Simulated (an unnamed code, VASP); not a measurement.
# Te2Pd (Merenskyite): VASP beside the unnamed code

Wanted: the spread between two codes on one cell, functional and k mesh.

Main program and level: unnamed code; plane waves, with VASP 6.6.1 beside it; zone-centre phonons at PBEsol.

The database entry behind the starting cell has ideal inner coordinates that were not refined, so it need not match the best structure at ambient conditions.

**1. Starting point**

Symmetry: P-3m1, No. 164, trigonal system. Conventional cell: a = 4.036 Å, b = 4.036 Å, c = 5.087 Å, α = 90.00°, β = 90.00°, γ = 120.00°. Nearest to Te lie 3 Pd at 2.70 Å. Nearest to Pd lie 6 Te at 2.70 Å. Farther neighbours and most contacts between anions are not listed.

As a file:

```cif
data_structure
_symmetry_space_group_name_H-M 'P 1'
_symmetry_Int_Tables_number 1
_cell_length_a 4.0359
_cell_length_b 4.0359
_cell_length_c 5.0869
_cell_angle_alpha 90.000
_cell_angle_beta 90.000
_cell_angle_gamma 120.000
_cell_volume 71.75
loop_
_atom_site_label
_atom_site_type_symbol
_atom_site_fract_x
_atom_site_fract_y
_atom_site_fract_z
_atom_site_occupancy
Te1 Te 0.66667 0.33333 0.73335 1
Te2 Te 0.33333 0.66667 0.26665 1
Pd3 Pd 0.00000 0.00000 0.00000 1
```

**2. The unnamed code: zone-centre phonons, PBEsol**

The unnamed code runs on its default PAW (the set named soft_2) files.

Second derivatives magnify differences that forces hide, and they need a tight electronic threshold.

Input file input.yaml:

```yaml
crystal:
  lattice:
    - [4.0358525354, 0.0, 0.0]
    - [-2.0179262677, 3.4951508216, 0.0]
    - [0.0, 0.0, 5.0868681994]
  atoms:
    - { symbol: Te, position: [0.6666666667, 0.3333333333, 0.7333521134] }
    - { symbol: Te, position: [0.3333333333, 0.6666666667, 0.2666478866] }
    - { symbol: Pd, position: [0.0, 0.0, 0.0] }
hamiltonian:
  xc: pbesol
  pseudopotentials: { kind: paw }
kpoints:
  mp_grid: { grid: [10, 10, 8] }
scf:
  occupations: { method: methfessel_paxton, width: 0.15 }
phonons:
  method: dfpt
  qpoints: [[0, 0, 0]]
```

The run is started by

```bash
> dft run input.yaml --threads 4 --pin off --max-ram 9216MiB --backend cpu --events-out ev --progress --plain --runs-dir out
```

Numbers of over 12 decimals in the logs are rounded to 6 here.

The log of the run:

```text
Engine: dft, aarch64-unknown-linux-gnu
Pseudopotentials: kind: paw
Pseudopotential: Te, paw, valence charge 16, recommended cutoff 420 eV (normal), Te.paw
Pseudopotential: Pd, paw, valence charge 18, recommended cutoff 420 eV (normal), Pd.paw
Functional definition: PBEsol
  exchange = pbesol_x
  correlation = pbesol_c
Crystal: 3 atoms, lattice volume = 71.755 Å³
Basis set: ecut = 420 eV, 1397 PW (Γ), exchange–correlation on 54×54×72 points (8 copies of the dense FFT grid, shifted against one another)
Bands: 30, of which v1, the nominal top of the filled ones, is band 25 counted from 1 (24 counted from 0)
Symmetry: 12 space group operations
k-points: 227 of 800 (irreducible under 2 space group operations, time reversal used)
Non-local potential: Te, projectors of the file, l = 0: 2, l = 1: 2, l = 2: 2, l = 3: 2
Non-local potential: Pd, projectors of the file, l = 0: 2, l = 1: 2, l = 2: 2, l = 3: 1
PAW form: soft (Blöchl's): semilocal exchange-correlation on the pseudo side does not see the compensation charge
PAW frozen core: Te, regenerated for the run's functional, and the local potential with it (the file was generated under x = pbe(κ = 0.804, μ = 0.219515), c = pbe(β = 0.066725))
PAW frozen core: Pd, regenerated for the run's functional, and the local potential with it (the file was generated under x = pbe(κ = 0.804, μ = 0.219515), c = pbe(β = 0.066725))
PAW one-centre angular grid: Te, 590 points (default); XC on 64 Gauss nodes
PAW one-centre angular grid: Pd, 590 points (default); XC on 64 Gauss nodes
Initial density: superposition of atomic densities (neutral atoms: chi_scale 0, normalization atom), corrected by the library's trained network
Initial wavefunctions: pseudopotential atomic-orbital guess
Functional: x = pbesol(κ = 0.804, μ = 0.123457), c = pbesol(β = 0.046)
SCF iter   1: F=—  HF=-20710.783612 eV  |F-HF|=—  |Δ(HF+E_count)|=         —  Δρ=7.48e-3  dr2=5.14e-2  ethr=1.77e-3  ⟨swp⟩=5.9  Hψ=28781  notcnv=0
preconditioner: auto → LDOS  [metal: Δε(μ)=0.021 eV  Ē_g=8.825 eV  σ=0.150 eV  W_gap=0.12  n_scr=22 (ndim 8)  ℏωp=20.6 eV  f_vac=0.010  D(μ)=1.70/eV (n_scr^D=8)  β→1.0]
SCF iter   2: F=—  HF=-20710.778798 eV  |F-HF|=—  |Δ(HF+E_count)|=   4.81e-3  S|Δr|=    0.00e0  Δρ=4.16e-3  dr2=1.02e-2  ethr=1.03e-4  ⟨swp⟩=2.0  Hψ=14162  notcnv=0
preconditioner: auto → Kerker (q_TF=auto, 2.569 Å⁻¹)  [metal: Δε(μ)=0.017 eV  Ē_g=8.865 eV  σ=0.150 eV  W_gap=0.09  n_scr=22 (ndim 8)  ℏωp=20.6 eV  f_vac=0.006  D(μ)=1.70/eV (n_scr^D=8)  β→0.5]
SCF iter   3: F=—  HF=-20710.775491 eV  |F-HF|=—  |Δ(HF+E_count)|=   3.31e-3  S|Δr|=    0.00e0  Δρ=8.04e-4  dr2=7.77e-4  ethr=2.04e-5  ⟨swp⟩=2.8  Hψ=12592  notcnv=0
SCF iter   4: F=—  HF=-20710.775373 eV  |F-HF|=—  |Δ(HF+E_count)|=   1.18e-4  S|Δr|=    0.00e0  Δρ=1.96e-4  dr2=7.83e-5  ethr=1.55e-6  ⟨swp⟩=2.4  Hψ=10663  notcnv=0
SCF iter   5: F=—  HF=-20710.775369 eV  |F-HF|=—  |Δ(HF+E_count)|=   4.17e-6  S|Δr|=    0.00e0  Δρ=9.02e-5  dr2=1.07e-5  ethr=1.57e-7  ⟨swp⟩=2.1  Hψ=8197  notcnv=0
SCF iter   6: F=—  HF=-20710.775365 eV  |F-HF|=—  |Δ(HF+E_count)|=   4.01e-6  S|Δr|=    0.00e0  Δρ=2.79e-5  dr2=9.37e-7  ethr=2.13e-8  ⟨swp⟩=2.0  Hψ=8767  notcnv=0
SCF iter   7: F=—  HF=-20710.775364 eV  |F-HF|=—  |Δ(HF+E_count)|=   1.79e-7  S|Δr|=    0.00e0  Δρ=6.76e-6  dr2=5.74e-8  ethr=1.87e-9  ⟨swp⟩=2.0  Hψ=9228  notcnv=0
SCF iter   8: F=—  HF=-20710.775364 eV  |F-HF|=—  |Δ(HF+E_count)|=   3.87e-9  S|Δr|=    0.00e0  Δρ=2.76e-6  dr2=8.92e-9  ethr=1.15e-10  ⟨swp⟩=2.4  Hψ=11489  notcnv=0
SCF iter   9: F=—  HF=-20710.775364 eV  |F-HF|=—  |Δ(HF+E_count)|=  4.87e-10  S|Δr|=    0.00e0  Δρ=1.06e-6  dr2=1.17e-9  ethr=1.78e-11  ⟨swp⟩=2.0  Hψ=10923  notcnv=0
SCF iter  10: F=—  HF=-20710.775364 eV  |F-HF|=—  |Δ(HF+E_count)|=  1.06e-10  S|Δr|=    0.00e0  Δρ=2.31e-7  dr2=3.88e-11  ethr=2.34e-12  ⟨swp⟩=2.0  Hψ=11492  notcnv=0
SCF iter  11: F=-20710.775364 eV  HF=-20710.775364 eV  |F-HF|=0.00e0  |Δ(HF+E_count)|=  7.28e-12  S|Δr|=    0.00e0  Δρ=6.71e-8  dr2=3.57e-12  ethr=1.00e-12  ⟨swp⟩=7.9  Hψ=30549  notcnv=0
SCF 1 converged in 11 iterations: F = -20710.775364 eV  dr2 = 3.57e-12
  greatest PAW one-centre occupation: 0.999 electrons in one spin orbital (limit 2), on the Pd atom at site 2 (counted from 0), in its partial waves of l = 0
DFPT response loops at Γ: preconditioner auto → Kerker (q_TF=auto, 2.569 Å⁻¹) (partly filled bands, converged f_vac=0.006); β = 1.00, the filter's whole step (`scf.mixing.beta` (0.50) is not read by the response loops under this deck's `scf.mixing.preconditioner`; to damp them name `kerker` or `kerker_dos`, under which they read `scf.mixing.beta`, and type it under 1.00, their step now; both keys bind the ground state too); Broyden in place of MSR1
SCF converged after 11 iterations
Stability not checked: this state was not tested for a lower state beside it, because cold or Methfessel-Paxton smearing, or corrected tetrahedra, fill the levels in a way that the test cannot read (fill_not_monotonic; see scf.lower_state_search)
Free energy (F): -20710.775364 eV
Harris-Foulkes:  -20710.775364 eV  (|F-HF|=0.00e0)
Internal energy: -20710.773544 eV  (E = F + TS)
E sigma→0 (E₀):  -20710.774909 eV
Entropy (-TS):   -0.001821 eV (-0.607 meV/atom)
Fermi energy:    13.030721 eV
--- Per-component energies (eV) ---
  E_band       = -676.049849
  E_kinetic    = 877.232217
  E_local      = -4669.044786  (includes V_loc(G=0)·N_el)
  E_nonlocal   = -396.987874
  E_hartree    = 2512.402213
  E_xc         = -415.925590
  E_vxc        = -421.539418  (∫ρ·V_xc dr)
  E_paw        = -12854.531711  (= ΣΔE_a)
  E_vpaw       = -1090.514152  (= ΣTr[D̂ρ^β])
  E_aug_tail   = -0.000195  (compensation charges beyond the density's cutoff)
  E_ewald      = -5764.969972
  E_core_change = 1.052154  (= ΣΔE_core)
  E_smearing   = -0.001821  (= −TS)
  E_closure    = 0.000000  (closes the sum)
  Σ components = -20710.775364   (vs F -20710.775364, Δ=0.00e0)
--- Band table (eV; the first three rows and the last of 227) ---
  k-point 0: bands = [... 21 lower, 10.7043, 12.9945, 12.9945, 13.6888, 13.6888, 14.9906, 16.0137, 18.2197, ... 1 higher]
  k-point 1: bands = [... 21 lower, 10.7233, 12.7651, 12.7651, 13.9639, 13.9639, 14.5963, 16.1368, 18.4953, ... 1 higher]
  k-point 2: bands = [... 21 lower, 10.7891, 12.4280, 12.4280, 13.7041, 14.4283, 14.4283, 16.5698, 18.9729, ... 1 higher]
  k-point 226: bands = [... 21 lower, 9.9424, 10.2986, 10.8907, 11.7652, 13.4749, 14.0877, 17.5759, 18.5271, ... 1 higher]
--- Phonons (Γ-DFPT): 4 representative perturbations + reference, on 227 of 800 k-points (Σ response iterations 12) ---
  k mesh reduced under 2 symmetry operations, with k and −k counted as one. Each operation leaves every solved perturbation unchanged. A smaller set is not used because it would not reduce the number of displacements times k-points to solve
  ASR residual: 1.562e-4 → 0.000e0 eV/Å²; symmetrization residual: 4.387e-5 eV/Å²
  ASR residual per site (eV/Å²): 1.56e-4 1.56e-4 5.99e-5
  Γ frequencies (cm⁻¹): 0.00 0.00 0.00 66.39 66.39 134.52 172.47 185.10 185.10
  non-analytic LO–TO correction: not included (Born effective charges unavailable; polar crystals: no LO–TO splitting at Γ)
--- Phonons (arbitrary-q DFPT): 1 explicit q-point ---
  q = [0, 0, 0] (of the zone-centre solve; hermiticity 8.31e-6, symmetrization 2.32e-6): 0.00 0.00 0.00 66.39 66.39 134.52 172.47 185.10 185.10
  sum rule: each row above includes the acoustic sum rule's correction from the zone centre's row sums; it moved no ω² by more than (0.58 cm⁻¹)²
```

It took 68 s on 4 threads of Arm Neoverse V1, shared host; peak memory 1.7 GiB; 4.3 min of CPU time.

(Part 1 of 2 ends here.)

[Lines on the potential files, build, host, timing and source positions are cut from VASP's logs without a mark.]

[Logs are printed without paths, hosts, clocks, repeated set-up lines and the standing remarks that a program may print on its own settings, such as how far it seeks lower states.]

[Hosts, paths, dates, database ids (printed as entryN), source tags and the programs' standing remarks are cut or masked in the printed files.]
